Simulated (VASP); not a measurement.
# VSe2 (P-3m1) in VASP: notebook

Runs on VSe2. Level: PBEsol. Tasks: relaxation of shape and atoms at fixed volume.

Program: VASP 6.6.1. These are calculated values, not measurements. Logs are shortened: lines on timing, memory, paths and dates and some standing lists are left out, and cuts for length are marked.

**1. The cell of the first run**

It takes space group P-3m1 (No. 164, trigonal). Conventional cell: a = 3.233 Å, b = 3.233 Å, c = 5.930 Å, α = 90.00°, β = 90.00°, γ = 120.00°. V (site symmetry -3m) has 6 Se at 2.43 Å and 6 V at 3.23 Å within 3.3 Å. Se (site symmetry 3m) has 3 V at 2.43 Å and 9 Se at 3.23 to 3.39 Å within 3.4 Å.

**2. Relaxation of shape and atoms at fixed volume, PBEsol (17.89 Å³/atom)**

The input, INCAR:

```
SYSTEM = VSe2
  PREC = Accurate
  ENCUT = 500
  EDIFF = 1E-7
  ISMEAR = 0
  SIGMA = 0.1
  LREAL = .FALSE.
  LASPH = .TRUE.
  NELM = 120
  ALGO = Normal
  ISIF = 4
  LWAVE = .FALSE.
  LCHARG = .FALSE.
  GGA = PS
  IBRION = 2
  NSW = 50
  EDIFFG = -0.01
  GGA_COMPAT = .FALSE.
  NELMIN = 4
```

The input, KPOINTS:

```
regular mesh
0
G
  15 15 8
  0 0 0
```

The input, POSCAR:

```
VSe2
1.0
    3.2329730582      0.0000000000      0.0000000000
   -1.6164865291      2.7998367982      0.0000000000
    0.0000000000      0.0000000000      5.9300168301
V Se
1 2
Direct
    0.0000000000      0.0000000000      0.0000000000
    0.3333333333      0.6666666667      0.2614936434
    0.6666666667      0.3333333333      0.7385063566
```

Potentials or basis: VASP PAW PBE potentials, release 64 (V_sv, Se).

On the command line:

```console
$ cat potpaw_PBE.64/V_sv/POTCAR potpaw_PBE.64/Se/POTCAR > POTCAR
$ mpirun -np 1 vasp_std > vasp.out
```

OUTCAR:

```text
SYSTEM = VSe2
   PREC = Accurate
   ENCUT = 500
   EDIFF = 1E-7
   ISMEAR = 0
   LREAL = .FALSE.
   LASPH = .TRUE.
   NELM = 120
   ISIF = 4
   GGA = PS
   IBRION = 2
   NSW = 50
   EDIFFG = -0.01
   NELMIN = 4

 ion  position               nearest neighbor table
   1  0.000  0.000  0.000-   2 2.43   3 2.43   3 2.43   2 2.43   3 2.43   2 2.43
   2  0.333  0.667  0.261-   1 2.43   1 2.43   1 2.43
   3  0.667  0.333  0.739-   1 2.43   1 2.43   1 2.43

  LATTYP: Found a hexagonal cell.
 ALAT       =     3.2329730582
 C/A-ratio  =     1.8342302034

  Lattice vectors:

 A1 = (   3.2329730582,   0.0000000000,   0.0000000000)
 A2 = (  -1.6164865291,   2.7998367982,   0.0000000000)
 A3 = (   0.0000000000,   0.0000000000,   5.9300168301)

Analysis of symmetry for initial positions (statically):
=====================================================================
 Subroutine PRICEL returns:
 Original cell was already a primitive cell.

 Routine SETGRP: Setting up the symmetry group for a
 hexagonal supercell.

 Subroutine GETGRP returns: Found 12 space group operations
 (whereof 12 operations were pure point group operations)
 out of a pool of 24 trial point group operations.

The static configuration has the point symmetry D_3d.

Analysis of symmetry for dynamics (positions and initial velocities):
=====================================================================
 Subroutine PRICEL returns:
 Original cell was already a primitive cell.

 Routine SETGRP: Setting up the symmetry group for a
 hexagonal supercell.

 Subroutine GETGRP returns: Found 12 space group operations
 (whereof 12 operations were pure point group operations)
 out of a pool of 24 trial point group operations.

The dynamic configuration has the point symmetry D_3d.

 Subroutine INISYM returns: Found 12 space group operations
 (whereof 12 operations are pure point group operations),
 and found     1 'primitive' translations

----------------------------------------------------------------------------------------

                                     Primitive cell

  volume of cell :      53.6773

  direct lattice vectors                    reciprocal lattice vectors
     3.232973058  0.000000000  0.000000000     0.309312816  0.178581837  0.000000000
    -1.616486529  2.799836798  0.000000000     0.000000000  0.357163675  0.000000000
     0.000000000  0.000000000  5.930016830     0.000000000  0.000000000  0.168633585

  length of vectors
     3.232973058  3.232973058  5.930016830     0.357163675  0.357163675  0.168633585

  position of ions in fractional coordinates (direct lattice)
     0.000000000  0.000000000  0.000000000
     0.333333333  0.666666667  0.261493643
     0.666666667  0.333333333  0.738506357

  ion indices of the primitive-cell ions
   primitive index   ion index
                 1           1
                 2           2
                 3           3

----------------------------------------------------------------------------------------

 KPOINTS: regular mesh

Automatic generation of k-mesh.
 Grid dimensions read from file:
 generate k-points for:   15   15    8

 Generating k-lattice:

  Cartesian coordinates                     Fractional coordinates (reciprocal lattice)
     0.020620854  0.011905456  0.000000000     0.066666667  0.000000000  0.000000000
     0.000000000  0.023810912  0.000000000     0.000000000  0.066666667  0.000000000
     0.000000000  0.000000000  0.021079198     0.000000000  0.000000000  0.125000000

  Length of vectors
     0.023810912  0.023810912  0.021079198

  Shift w.r.t. Gamma in fractional coordinates (k-lattice)
     0.000000000  0.000000000  0.000000000

 Subroutine IBZKPT returns following result:
 ===========================================

 Found    192 irreducible k-points:

 Following reciprocal coordinates:
            Coordinates               Weight
  0.000000  0.000000  0.000000      1.000000
  0.066667  0.000000  0.000000      6.000000
  0.133333 -0.000000  0.000000      6.000000
  0.200000 -0.000000  0.000000      6.000000
  0.266667 -0.000000  0.000000      6.000000
  0.333333  0.000000  0.000000      6.000000
[... 16 lines left out ...]
  0.333333  0.200000  0.000000     12.000000
  0.400000  0.200000  0.000000      6.000000
 [... further k-points ...]
   k-points           NKPTS =    192   k-points in BZ     NKDIM =    192   number of bands    NBANDS=     16
   number of dos      NEDOS =    301   number of ions     NIONS =      3
   total plane-waves  NPLWV =  27648
   dimension x,y,z NGX =    24 NGY =   24 NGZ =   48
   dimension x,y,z NGXF=    48 NGYF=   48 NGZF=   96
   ions per type =               1   2
   NGX,Y,Z   is equivalent  to a cutoff of  12.34, 12.34, 13.46 a.u.
   NGXF,Y,Z  is equivalent  to a cutoff of  24.68, 24.68, 26.91 a.u.
 SYSTEM =  VSe2
   PREC   = accura    normal or accurate (medium, high low for compatibility)
   ISTART =      0    job   : 0-new  1-cont  2-samecut
   ICHARG =      2    charge: 1-file 2-atom 10-const
   ISPIN  =      1    spin polarized calculation?
   LNONCOLLINEAR =      F non collinear calculations
   LSORBIT =      F    spin-orbit coupling
   LASPH  =      T    aspherical Exc in radial PAW
   ENCUT  =  500.0 eV  36.75 Ry    6.06 a.u.   5.89  5.89 10.81*2*pi/ulx,y,z
   NELM   =    120;   NELMIN=  4; NELMDL= -5     # of ELM steps
   EDIFF  = 0.1E-06   stopping-criterion for ELM
   LREAL  =      F    real-space projection
   EDIFFG = -.1E-01   stopping-criterion for IOM
   NSW    =     50    number of steps for IOM
   IBRION =      2    ionic relax: 0-MD 1-quasi-New 2-CG
   NFREE  =      1    steps in history (QN), initial steepest desc. (CG)
   ISIF   =      4    stress and relaxation
   ISYM   =      2    0-nonsym 1-usesym 2-fastsym
   POTIM  = 0.5000    time-step for ionic-motion
   TEBEG  =    0.0;   TEEND  =   0.0 temperature during run
   PSTRESS=    0.0 pullay stress
   NELECT =      25.0000    total number of electrons
   NUPDOWN=      -1.0000    fix difference up-down
   EMIN   =  10.00;   EMAX   =-10.00  energy-range for DOS
   EFERMI =   0.00;   METHOD = LEGACY
   ISMEAR =     0;   SIGMA  =   0.10  broadening in eV -4-tet -1-fermi 0-gaus
   EFERMI_NEDOS =   21; number of points for ismear=-14 and -15
   IALGO  =     38    algorithm
   IMIX   =      4    mixing-type and parameters
     AMIX     =   0.40;   BMIX     =  1.00
     AMIX_MAG =   1.60;   BMIX_MAG =  1.00
  volume/ion in A,a.u.               =      17.89       120.74
  Fermi-wavevector in a.u.,A,eV,Ry     =   1.268989  2.398042 21.909918  1.610334
  Thomas-Fermi vector in A             =   2.402055
   LORBIT       =      0    0 simple, 1 ext, 2 COOP (PROOUT), +10 PAW based schemes
   GGA     = PS    functional components
   LHFCALC =     F    Hartree Fock is set to
   AEXX    =    0.0000 exact exchange contribution
   IVDW    =     0    specifies the selected vdW correction
   LEPSILON=     F    determine dielectric tensor
   LRPA    =     F    only Hartree local field effects (RPA)
 conjugate gradient relaxation of ions
 non-spin polarized calculation
 Gauss-broadening in eV      SIGMA  =   0.10
  energy-cutoff  :      500.00
  volume of cell :       53.68
 maximum number of plane-waves:      1380
   NGX = 11   NGY = 11   NGZ = 21

--------------------------------------- Ionic step        1  -------------------------------------------

 number of electron      25.0000005 magnetization

 Free energy of the ion-electron system (eV)
  ---------------------------------------------------
  ext. energy  EPLUGINS =         0.00000000
  ---------------------------------------------------
  free energy    TOTEN  =       -19.47687616 eV

  energy without entropy =      -19.46727976  energy(sigma->0) =      -19.47207796

------------------------ aborting loop because EDIFF is reached ----------------------------------------

  FORCE on cell =-STRESS in cart. coord.  units (eV):
  Direction    XX          YY          ZZ          XY          YZ          ZX
  --------------------------------------------------------------------------------------
  -------------------------------------------------------------------------------------
  Total        1.6463520      1.6463520      1.8131504     -0.0000000     -0.0000000      0.0000000
  in kB       49.1408375     49.1408375     54.1194878     -0.0000000     -0.0000000      0.0000000
  external PRESSURE =      50.8003876 kB  Pullay stress =       0.0000000 kB

 VOLUME and BASIS-vectors are now :
 -----------------------------------------------------------------------------
  energy-cutoff  :      500.00
  volume of cell :       53.68
      direct lattice vectors                 reciprocal lattice vectors
     3.232973058  0.000000000  0.000000000     0.309312816  0.178581837  0.000000000
    -1.616486529  2.799836798  0.000000000     0.000000000  0.357163675  0.000000000
     0.000000000  0.000000000  5.930016830     0.000000000  0.000000000  0.168633585
[... 112 lines left out ...]
 POSITION                                       TOTAL-FORCE (eV/Angst)
 -----------------------------------------------------------------------------------
      0.00000     -0.00000      5.91041        -0.000000     -0.000000      0.000000
     -0.00000      1.86965      1.57326         0.000000     -0.000000      0.017299
      1.61916      0.93483      4.33715        -0.000000      0.000000     -0.017299
 -----------------------------------------------------------------------------------
    total drift:                               -0.000000      0.000000      0.000000

  FREE ENERGIE OF THE ION-ELECTRON SYSTEM (eV)
  ---------------------------------------------------
  free  energy   TOTEN  =       -19.4887935526 eV

  energy  without entropy=      -19.4787644114  energy(sigma->0) =      -19.48377898

--------------------------------------- Ionic step        5  -------------------------------------------

 number of electron      24.9999997 magnetization

 Free energy of the ion-electron system (eV)
  ---------------------------------------------------
  ext. energy  EPLUGINS =         0.00000000
  ---------------------------------------------------
  free energy    TOTEN  =       -19.49060648 eV

  energy without entropy =      -19.48017214  energy(sigma->0) =      -19.48538931

 E-fermi :   6.6066     XC(G=0): -11.1542

 val. band max:        6.6016607245   @ k =   0.0000   0.0000   0.0000
 cond. band min:       6.6101390798   @ k =  -0.1333  -0.4667   0.2500
 fundamental gap:      0.0084783552
 Fermi energy:         6.6065911387

 k-point     1 :       0.0000    0.0000    0.0000
  band No.  band energies     occupation
      1     -57.7595      2.00000
      2     -31.7226      2.00000
      3     -31.7226      2.00000
      4     -31.6729      2.00000
      5      -8.6630      2.00000
      6      -6.8735      2.00000
[... 8 lines left out ...]
     15       7.7479      0.00000
     16       9.8724      0.00000
[... 419 lines left out ...]
 k-point    24 :       0.4000    0.2000    0.0000
  band No.  band energies     occupation
      1     -57.7467      2.00000
      2     -31.8272      2.00000
      3     -31.7761      2.00000
      4     -31.6455      2.00000
      5      -6.1200      2.00000
      6      -6.0054      2.00000
[... 8 lines left out ...]
     15       7.8994      0.00000
     16       8.8100      0.00000

 [... further k-points ...]
[... 5 lines left out ...]
  --------------------------------------------------------------------------------------
  -------------------------------------------------------------------------------------
  Total        0.9026109      0.9026109      0.8918053     -0.0000000     -0.0000000      0.0000000
  in kB       26.9414153     26.9414153     26.6188863     -0.0000000     -0.0000000      0.0000000
  external PRESSURE =      26.8339057 kB  Pullay stress =       0.0000000 kB

 VOLUME and BASIS-vectors are now :
 -----------------------------------------------------------------------------
  energy-cutoff  :      500.00
  volume of cell :       53.68
      direct lattice vectors                 reciprocal lattice vectors
     3.254063022  0.000000000 -0.000000000     0.307308123  0.177424428 -0.000000000
    -1.627031511  2.818101243  0.000000000    -0.000000000  0.354848855  0.000000000
     0.000000000 -0.000000000  5.853399652     0.000000000 -0.000000000  0.170840889

 POSITION                                       TOTAL-FORCE (eV/Angst)
 -----------------------------------------------------------------------------------
     -1.62703      2.81810      0.00000        -0.000000      0.000000      0.000000
     -0.00000      1.87873      1.56661         0.000000     -0.000000      0.005845
      1.62703      0.93937      4.28678        -0.000000      0.000000     -0.005845
 -----------------------------------------------------------------------------------
    total drift:                               -0.000000      0.000000     -0.000000

  FREE ENERGIE OF THE ION-ELECTRON SYSTEM (eV)
  ---------------------------------------------------
  free  energy   TOTEN  =       -19.4906064811 eV

  energy  without entropy=      -19.4801721364  energy(sigma->0) =      -19.48538931

 reached required accuracy - stopping structural energy minimisation
```

Wall time 8.8 min (1 thread of Intel Xeon Platinum 8375C at 2.90GHz (Ice Lake), shared host); peak memory 0.3 GiB.

Results:

- Free energy: -19.4906 eV
- Energy gained by relaxing: 4.6 meV/atom
- Ionic steps: 5
- Pressure after relaxing: 2.7 GPa
- Largest force after relaxing: 0.006 eV/Å
- Band gap on the k mesh: zero (an odd number of electrons rules out a gap without spin polarisation)

Forces on the atoms (eV/Å):
```
V    0.000  0.000  0.000
Se   0.000  0.000  0.006
Se   0.000  0.000 -0.006
```

The path:
| step | energy change (eV) | largest force (eV/Å) | pressure (GPa) | volume (Å³) |
| --- | --- | --- | --- | --- |
| 1 | 0.0000 | 0.4064 | 5.08 | 53.68 |
| 2 | -0.0092 | 0.0789 | 3.67 | 53.68 |
| 3 | -0.0094 | 0.0233 | 3.44 | 53.68 |
| 4 | -0.0119 | 0.0173 | 3.16 | 53.68 |
| 5 | -0.0137 | 0.0058 | 2.68 | 53.68 |

Final structure:
```
CELL_PARAMETERS angstrom
3.25406 0.00000 0.00000
-1.62703 2.81810 0.00000
0.00000 0.00000 5.85340
ATOMIC_POSITIONS crystal
V 0.00000 0.00000 0.00000
Se 0.33333 0.66667 0.26764
Se 0.66667 0.33333 0.73236
```

Levels at points of the mesh, in eV from the Fermi level:
```csv
k point,band 9,band 10,band 11,band 12,band 13,band 14,band 15,band 16
"(0.00, 0.00, 0.00)",-2.36,-0.40,-0.09,-0.09,0.00,1.14,1.14,3.27
"(0.00, 0.00, 0.50)",-2.30,-2.30,-0.10,-0.10,0.67,0.80,0.80,3.74
```

Caveat: the PAW data sets were made with another functional, which shifts forces and pressure a little; the run has no spin polarisation.

**3. Relaxation of shape and atoms at fixed volume, PBEsol (18.46 Å³/atom)**

This run uses another cell than the first one, of 18.46 Å³/atom.

The input, INCAR:

```
SYSTEM = VSe2
PREC = Accurate ; ENCUT = 500
EDIFF = 1E-7 ; ISMEAR = 0
SIGMA = 0.1 ; LREAL = .FALSE.
LASPH = .TRUE. ; NELM = 120
ALGO = Normal ; ISIF = 4
LWAVE = .FALSE. ; LCHARG = .FALSE.
GGA = PS ; IBRION = 2
NSW = 50 ; EDIFFG = -0.01
GGA_COMPAT = .FALSE. ; NELMIN = 4
```

KPOINTS is that of step 2.

The input, POSCAR:

```
VSe2
1.0
    3.2420779210      0.0000000000      0.0000000000
   -1.6210389605      2.8077218407      0.0000000000
    0.0000000000      0.0000000000      6.0849509296
V Se
1 2
Direct
    0.0000000000      0.0000000000      0.0000000000
    0.3333333333      0.6666666667      0.2553174420
    0.6666666667      0.3333333333      0.7446825580
```

Potentials or basis: VASP PAW PBE potentials, release 64 (V_sv, Se).

On the command line:

```console
$ cat potpaw_PBE.64/V_sv/POTCAR potpaw_PBE.64/Se/POTCAR > POTCAR
$ mpirun -np 1 vasp_std > vasp.out
```

Wall time 7.4 min (1 thread of Intel Xeon Platinum 8375C at 2.90GHz (Ice Lake), shared host); peak memory 0.3 GiB.

It converged, with:

```yaml
Free_energy: -19.5108 eV
Energy_gained_by_relaxing: 4.9 meV/atom
Ionic_steps: 5
Pressure_after_relaxing: 1.1 GPa
Largest_force_after_relaxing: 0.007 eV/Å
Band_gap_on_the_k_mesh: zero (an odd number of electrons rules out a gap without spin polarisation)
```

Forces in eV/Å, atoms in the order of the input:
```
V    0.000  0.000  0.000
Se   0.000  0.000  0.007
Se   0.000  0.000 -0.007
```

The path:
```tsv
step	energy change (eV)	largest force (eV/Å)	pressure (GPa)	volume (Å³)
1	0.0000	0.3981	3.67	55.39
2	-0.0092	0.0937	2.32	55.39
3	-0.0096	0.0198	1.99	55.39
4	-0.0125	0.0158	1.69	55.39
5	-0.0147	0.0071	1.13	55.39
```

Final structure:
```
V Se
1.0
     3.26750    0.00000    0.00000
    -1.63375    2.82974    0.00000
     0.00000    0.00000    5.99064
V Se
1 2
Cartesian
  0.0000 0.0000 0.0000
  0.0000 1.8865 1.5686
  1.6337 0.9432 4.4221
```

Levels at points of the mesh, in eV from the Fermi level:
| k point | band 11 | band 12 | band 13 | band 14 | band 15 | band 16 |
| --- | --- | --- | --- | --- | --- | --- |
| (0.00, 0.00, 0.00) | -0.24 | -0.08 | -0.08 | 1.12 | 1.12 | 3.32 |
| (0.00, 0.00, 0.50) | -0.09 | -0.09 | 0.60 | 0.86 | 0.86 | 3.68 |

Caveat: the PAW data sets were made with another functional, which shifts forces and pressure a little; this functional lacks dispersion, which binds layers or chains, so the pressure and a relaxed spacing across them are unreliable; the run has no spin polarisation. With open d or f shells a metallic result of PBEsol can be an artefact of self-interaction; +U or a hybrid may open a gap.
